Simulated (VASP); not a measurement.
**A VASP study of P (PBEsol): structure first, properties next**

How well does PBEsol reproduce what experiment finds for P? The cell is relaxed first, and properties follow on it. The steps: full relaxation (PBEsol), second relaxation, density, ELF and potential (PBEsol), band structure (PBEsol), density of states (PBEsol), vibrations at Γ (PBEsol), independent-particle dielectric function (PBEsol), band structure (HSE06), bands along the symmetry lines (TB-mBJ) and relaxing the atoms (PBEsol), changed input. The start is a cell from a database of measured crystal structures.

Main program and level: VASP 6.6.1; PBEsol; plane waves and PAW (P), in the first sound run; inputs show where later runs differ.

**Measured values to reproduce.**

For P, orthorhombic black phosphorus (A17) (earlier preparation with Au, Sn and SnI4), “Access and in situ Growth of Phosphorene-Precursor Black Phosphorus” (2014, arxiv:1406.7275) quotes earlier work: lattice constant a (a, Cmce setting, earlier report) 3.3164 ± 0.0001 Å [Earlier literature value quoted for comparison; sample form and measurement conditions …]; lattice constant b (b, Cmce setting, stacking direction, earlier report) 10.484 ± 0.002 Å [Earlier literature value quoted for comparison; sample form and measurement conditions …]; lattice constant c (c, Cmce setting, earlier report) 4.379 ± 0.001 Å [Earlier literature value quoted for comparison; sample form and measurement conditions …].

For P, orthorhombic black phosphorus (bulk crystal grown by vapour transport with SnI4/Sn mineralizer), “Revisiting the Growth of Black Phosphorus in Sn-I Assisted Reactions” (2019, pmc:6362402) gives, by Raman spectroscopy, 532 nm laser: Raman mode (A_g^1) about 361 cm⁻¹; Raman mode (A_g^2) about 466 cm⁻¹.

## Step 1: Set-up

Before any relaxation, the start is as follows. Symmetry: Cmce, No. 64, orthorhombic system. Conventional cell: a = 3.316 Å, b = 10.484 Å, c = 4.379 Å, α = 90.00°, β = 90.00°, γ = 90.00°. Nearest to P lie 3 P at 2.22 to 2.24 Å.

Coordinates:

```xyz
4
Lattice="3.3164 0.0000 0.0000 0.0000 0.0000 4.3793 1.6582 -5.2420 0.0000" Properties=species:S:1:pos:R:3 pbc="T T T"
P     1.6582   -4.1766    0.3533
P     1.6582   -1.0654    2.5430
P     3.3164   -1.0654    4.0260
P     3.3164   -4.1766    1.8363
```

## Step 2: Full relaxation (PBEsol)

Properties are meant for the cell that this level of theory prefers, so cell and atoms are relaxed first (ISIF = 3) until forces and stress are small; EDIFFG sets the threshold. PBEsol restores the gradient expansion of exchange and is tuned for the cells of solids.

File INCAR:

```
SYSTEM = P
PREC = Accurate
ENCUT = 400
EDIFF = 1E-06
NELM = 100
ISMEAR = 0
SIGMA = 0.05
LREAL = .FALSE.
ALGO = Normal
GGA = PS
NBANDS = 16
LORBIT = 11
LWAVE = .FALSE.
LCHARG = .FALSE.
KPAR = 4
IBRION = 2
NSW = 60
ISIF = 3
EDIFFG = -0.01
```

File POSCAR:

```
P
1.0
    3.3164000000      0.0000000000      0.0000000000
    0.0000000000      0.0000000000      4.3793000000
    1.6582000000     -5.2420000000      0.0000000000
P
4
Direct
    0.1016200000      0.0806800000      0.7967600000
    0.3983800000      0.5806800000      0.2032400000
    0.8983800000      0.9193200000      0.2032400000
    0.6016200000      0.4193200000      0.7967600000
```

File KPOINTS:

```
Automatic mesh
0
Gamma
6 5 6
0 0 0
```

Potentials, in the order of the species: P (PBE family, release 64).

Command:

```console
$ mpirun -np 4 vasp_std
```

Output:

```text
[banner, memory and clock lines left out]
running    4 mpi-ranks, on    1 nodes
 distrk:  each k-point on    1 cores,    4 groups
 distr:  one band on    1 cores,    1 groups

 POSCAR found type information on POSCAR P
 POSCAR found :  1 types and       4 ions
|                                                                             |
|               ----> ADVICE to this user running VASP <----                  |
|                                                                             |
|     You enforced a specific xc type in the INCAR file but a different       |
|     [... a line on the potential file left out ...]
|     I HOPE YOU KNOW WHAT YOU ARE DOING!                                     |
|                                                                             |

 LDA part: xc-table for (Slater+PW92), standard interpolation
 POSCAR, INCAR and KPOINTS ok, starting setup
 FFT: planning ... GRIDC
 FFT: planning ... GRID_SOFT
 FFT: planning ... GRID
 WAVECAR not read
 entering main loop
       N       E                     dE             d eps       ncg     rms          rms(c)
DAV:   1     0.462152435264E+02    0.46215E+02   -0.71099E+03  1248   0.856E+02
DAV:   2    -0.204968230581E+02   -0.66712E+02   -0.64490E+02  1704   0.146E+02
DAV:   3    -0.231862332689E+02   -0.26894E+01   -0.26817E+01  1672   0.321E+01
DAV:   4    -0.232123337188E+02   -0.26100E-01   -0.26097E-01  1584   0.380E+00
DAV:   5    -0.232128651959E+02   -0.53148E-03   -0.53145E-03  1728   0.483E-01    0.999E+00
DAV:   6    -0.230716716665E+02    0.14119E+00   -0.63176E-02  1464   0.140E+00    0.584E+00
DAV:   7    -0.230081863084E+02    0.63485E-01   -0.10801E-01  1520   0.185E+00    0.241E-01
DAV:   8    -0.230078920142E+02    0.29429E-03   -0.97372E-03  1464   0.621E-01    0.132E-01
DAV:   9    -0.230079295773E+02   -0.37563E-04   -0.36249E-04  1736   0.124E-01    0.694E-02
DAV:  10    -0.230079314102E+02   -0.18330E-05   -0.53492E-05  1488   0.410E-02    0.262E-02
DAV:  11    -0.230079327952E+02   -0.13849E-05   -0.63948E-06  1624   0.184E-02    0.955E-03
DAV:  12    -0.230079329493E+02   -0.15417E-06   -0.36040E-07   800   0.394E-03
   1 F= -.23007933E+02 E0= -.23007843E+02  d E =-.230079E+02
 curvature:   0.00 expect dE= 0.000E+00 dE for cont linesearch  0.000E+00
 trial: gam= 0.00000 g(F)=  0.601E-03 g(S)=  0.868E-02 ort = 0.000E+00 (trialstep = 0.100E+01)
 search vector abs. value=  0.928E-02
 bond charge predicted
       N       E                     dE             d eps       ncg     rms          rms(c)
DAV:   1    -0.230208642023E+02   -0.12931E-01   -0.29590E-01  1528   0.286E+00    0.572E-01
DAV:   2    -0.230149774484E+02    0.58868E-02   -0.13124E-02  1432   0.673E-01    0.310E-01
DAV:   3    -0.230122524556E+02    0.27250E-02   -0.51485E-03  1520   0.361E-01    0.629E-02
DAV:   4    -0.230122379070E+02    0.14549E-04   -0.20298E-04  1656   0.865E-02    0.561E-02
DAV:   5    -0.230122381549E+02   -0.24798E-06   -0.48421E-06  1528   0.153E-02
   2 F= -.23012238E+02 E0= -.23012115E+02  d E =-.430521E-02
[... from here on, the cycles between the ionic steps are left out ...]
   3 F= -.23012272E+02 E0= -.23012158E+02  d E =-.433859E-02
   4 F= -.23016392E+02 E0= -.23016146E+02  d E =-.412036E-02
   5 F= -.23018954E+02 E0= -.23018527E+02  d E =-.668266E-02
   6 F= -.23022114E+02 E0= -.23021689E+02  d E =-.315990E-02
   7 F= -.23027016E+02 E0= -.23026643E+02  d E =-.806162E-02
   8 F= -.23027179E+02 E0= -.23026815E+02  d E =-.822500E-02
   9 F= -.23027695E+02 E0= -.23027325E+02  d E =-.516271E-03
  10 F= -.23027954E+02 E0= -.23027576E+02  d E =-.774959E-03
  11 F= -.23027962E+02 E0= -.23027582E+02  d E =-.782518E-03
  12 F= -.23028232E+02 E0= -.23027874E+02  d E =-.269794E-03
  13 F= -.23028313E+02 E0= -.23027972E+02  d E =-.351298E-03
  14 F= -.23028295E+02 E0= -.23027969E+02  d E =0.178463E-04
 trial-energy change:    0.000018  1 .order    0.000017   -0.000268    0.000303
 step:   0.7001(harm=  0.7001)  dis= 0.00059  next Energy=   -23.028376 (dE=-0.630E-04)
 bond charge predicted
       N       E                     dE             d eps       ncg     rms          rms(c)
DAV:   1    -0.230284604182E+02   -0.16550E-03   -0.80624E-03  1328   0.475E-01    0.582E-02
DAV:   2    -0.230284136590E+02    0.46759E-04   -0.39730E-04  1656   0.125E-01    0.279E-02
DAV:   3    -0.230283774523E+02    0.36207E-04   -0.54177E-05  1536   0.423E-02    0.815E-03
DAV:   4    -0.230283761460E+02    0.13063E-05   -0.87375E-06  1584   0.180E-02    0.444E-03
DAV:   5    -0.230283760062E+02    0.13973E-06   -0.55152E-07   712   0.463E-03
  15 F= -.23028376E+02 E0= -.23028043E+02  d E =-.629845E-04
 curvature:  -0.71 expect dE=-0.133E-04 dE for cont linesearch -0.591E-08
 trial: gam= 0.08455 g(F)=  0.508E-05 g(S)=  0.137E-04 ort = 0.174E-05 (trialstep = 0.133E+01)
 search vector abs. value=  0.217E-04
 reached required accuracy - stopping structural energy minimisation
```

Wall time 21 s (4 MPI ranks of Intel Xeon 6975P-C (Granite Rapids), shared host); peak memory 0.68 GiB; 81 s of CPU time.

Lines that name or quote the potential files are left out of all logs, and their timing lines are given in words.

OUTCAR, selected parts (step 2):

```text
ion  position               nearest neighbor table
   1  0.102  0.081  0.797-   4 2.22   4 2.22   3 2.24
   2  0.398  0.581  0.203-   3 2.22   3 2.22   4 2.24
   3  0.898  0.919  0.203-   2 2.22   2 2.22   1 2.24
   4  0.602  0.419  0.797-   1 2.22   1 2.22   2 2.24

  LATTYP: Found a base centered orthorhombic cell.
 ALAT       =     3.3164000000
 B/A-ratio  =     3.1612591967
 C/A-ratio  =     1.3204981305

 Subroutine GETGRP returns: Found  8 space group operations
 (whereof  4 operations were pure point group operations)

The static configuration has the point symmetry C_2h.
 The point group associated with its full space group is D_2h.

 Found     39 irreducible k-points:

   k-points           NKPTS =     39   k-points in BZ     NKDIM =     39   number of bands    NBANDS=     16

   dimension x,y,z NGX =    24 NGY =   30 NGZ =   36
   dimension x,y,z NGXF=    48 NGYF=   60 NGZF=   72

   ENCUT  =  400.0 eV  29.40 Ry    5.42 a.u.   5.41  7.14  8.97*2*pi/ulx,y,z

   NELECT =      20.0000    total number of electrons

 k-points in reciprocal lattice and weights: Automatic mesh
   0.00000000  0.00000000  0.00000000       0.006
   0.16666667  0.00000000 -0.00000000       0.022
   0.33333333  0.00000000 -0.00000000       0.022
   0.50000000  0.00000000  0.00000000       0.011
   0.00000000  0.20000000  0.00000000       0.011
   0.16666667  0.20000000 -0.00000000       0.044
   0.33333333  0.20000000 -0.00000000       0.044
   0.50000000  0.20000000  0.00000000       0.022
   0.00000000  0.40000000  0.00000000       0.011
[...]
0.00000000  0.20000000  0.50000000       0.011
   0.00000000  0.40000000  0.50000000       0.011

 average (electrostatic) potential at core
       1 -82.2238       2 -82.2238       3 -82.2238       4 -82.2238

 E-fermi :   7.1079

 k-point     1 :       0.0000    0.0000    0.0000
  band No.  band energies     occupation
    ...
      6       2.8842      2.00000
      7       3.0608      2.00000
      8       4.3010      2.00000
      9       4.5369      2.00000
     10       5.8091      2.00000
     11       8.1399      0.00000
     12       8.2874      0.00000
     13       9.0045      0.00000
     14      10.4959      0.00000
     15      12.6017      0.00000
    ...

 k-point     2 :       0.1667    0.0000   -0.0000
  band No.  band energies     occupation
    ...
      6       2.0054      2.00000
      7       2.3674      2.00000
      8       4.2577      2.00000
      9       4.4390      2.00000
     10       6.0787      2.00000
     11       8.4637      0.00000
     12       9.1454      0.00000
     13      10.3011      0.00000
     14      10.5434      0.00000
     15      11.1194      0.00000
    ...

 k-point     3 :       0.3333    0.0000   -0.0000
  band No.  band energies     occupation
    ...
      6       1.6389      2.00000
      7       3.1759      2.00000
      8       4.3253      2.00000
      9       4.5915      2.00000
     10       5.5412      2.00000
     11       7.4091      0.00000
     12       8.7108      0.00000
     13       9.1264      0.00000
     14       9.6458      0.00000
     15       9.8464      0.00000
    ...

  Total        0.0157273     -0.0148312     -0.0258948      0.0000000      0.0000000      0.0000000
  in kB        0.3513848     -0.3313626     -0.5785491      0.0000000      0.0000000      0.0000000
  external PRESSURE =      -0.1861756 kB  Pullay stress =       0.0000000 kB

  energy-cutoff  :      400.00
  volume of cell :       71.71
      direct lattice vectors                 reciprocal lattice vectors
     3.328408319  0.000000000  0.000000000     0.300443907  0.097422179 -0.000000000
     0.000000000  0.000000000  4.197912761     0.000000000  0.000000000  0.238213621
     1.664204160 -5.132301558  0.000000000     0.000000000 -0.194844358  0.000000000

 POSITION                                       TOTAL-FORCE (eV/Angst)
 -----------------------------------------------------------------------------------
      1.66420     -4.05389      0.30809         0.000000      0.005115      0.000390
      1.66420     -1.07841      2.40704         0.000000     -0.005115      0.000390
      3.32841     -1.07841      3.88983         0.000000     -0.005115     -0.000390
      3.32841     -4.05389      1.79087         0.000000      0.005115     -0.000390
 -----------------------------------------------------------------------------------
    total drift:                               -0.000000      0.000000     -0.000000

  FREE ENERGIE OF THE ION-ELECTRON SYSTEM (eV)
  ---------------------------------------------------
  free  energy   TOTEN  =       -23.0283760062 eV

  energy  without entropy=      -23.0277099282  energy(sigma->0) =      -23.02804297

 reached required accuracy - stopping structural energy minimisation

 total charge
# of ion       s       p       d       tot
------------------------------------------
    1        1.082   1.363   0.000   2.445
    2        1.082   1.363   0.000   2.445
    3        1.082   1.363   0.000   2.445
    4        1.082   1.363   0.000   2.445
--------------------------------------------------
tot          4.327   5.452   0.000   9.778

[... 3 further parts left out ...]
```

The k-mesh is coarse for a metal. The bonds form layers, held to each other by dispersion, which PBEsol lacks, so the spacing between them is unreliable. The PAW data sets were made with PBE, which is usual practice but a small mismatch for other functionals. The run keeps the 8 symmetry operations of its start, so it cannot find a distortion of lower symmetry.

Relaxation path:

| step | energy less that of the first step (eV) | largest force (eV/Å) | pressure (GPa) | volume (Å³) |
| --- | --- | --- | --- | --- |
| 1 | 0.0000 | 0.0558 | -0.91 | 76.13 |
| 2 | -0.0043 | 0.1574 | 0.22 | 74.95 |
| 3 | -0.0043 | 0.1497 | 0.16 | 75.03 |
| 4 | -0.0085 | 0.0743 | 0.06 | 74.55 |
| 5 | -0.0110 | 0.0840 | -0.13 | 73.69 |
| 6 | -0.0142 | 0.0742 | -0.12 | 73.26 |
| 7 | -0.0191 | 0.0460 | 0.00 | 71.94 |
| 8 | -0.0192 | 0.0403 | 0.03 | 71.65 |
| 9 | -0.0198 | 0.0287 | -0.02 | 71.75 |
| 10 | -0.0200 | 0.0236 | -0.08 | 71.86 |
| 11 | -0.0200 | 0.0243 | -0.09 | 71.88 |
| 12 | -0.0203 | 0.0171 | -0.03 | 71.80 |
| 13 | -0.0204 | 0.0205 | 0.02 | 71.72 |
| 14 | -0.0204 | 0.0264 | -0.06 | 71.69 |
| 15 | -0.0204 | 0.0051 | -0.02 | 71.71 |

| conventional cell, symmetrised | before | after | change |
| --- | --- | --- | --- |
| a (Å) | 3.316 | 3.328 | +0.4 % |
| b (Å) | 10.484 | 10.265 | -2.1 % |
| c (Å) | 4.379 | 4.198 | -4.1 % |
| volume (Å³/atom) | 19.03 | 17.93 | -5.8 % |

The atoms that moved most (Å, as changes of fractional coordinates times the final cell):

| atom | dx | dy | dz | length |
| --- | --- | --- | --- | --- |
| P3 | 0.000 | -0.035 | 0.031 | 0.047 |
| P1 | 0.000 | 0.035 | -0.031 | 0.047 |
| P2 | 0.000 | -0.035 | -0.031 | 0.047 |
| P4 | 0.000 | 0.035 | 0.031 | 0.047 |

Final coordinates:

```
P
1.0
     3.32841    0.00000    0.00000
     0.00000    0.00000    4.19791
     1.66420   -5.13230    0.00000
P
4
Direct
  0.10506 0.07339 0.78988
  0.39494 0.57339 0.21012
  0.89494 0.92661 0.21012
  0.60506 0.42661 0.78988
```

Numbers from this step:

- electrons: 20
- bands: 16
- irreducible k-points: 39
- symmetry operations: 8
- free energy (TOTEN): -23.03 eV
- energy at zero smearing: -23.03 eV
- Fermi energy: 7.108 eV
- pressure: -0.01862 GPa
- metallic: yes
- SCF cycles over all ionic steps: 84

It ends with a largest force of 0.005 eV/Å and a pressure of -0.02 GPa. The volume lies -5.8 % from that of the database's start, which holds the thermal and zero-point expansion of its experiment.

(Continued in part 2 of 6.)

[Lines on the potential files, build, host, timing and source positions are cut from VASP's logs without a mark.]

[Logs are printed without paths, hosts, clocks, repeated set-up lines and the standing remarks that a program may print on its own settings, such as how far it seeks lower states.]

[Hosts, paths, dates, database ids (printed as entryN), source tags and the programs' standing remarks are cut or masked in the printed files.]

[A measured line is paired with the nearest computed mode of its activity, which favours agreement.]

[In band tables of VASP the shares of atoms and orbitals are scaled to a sum of 1 inside the atoms' spheres.]
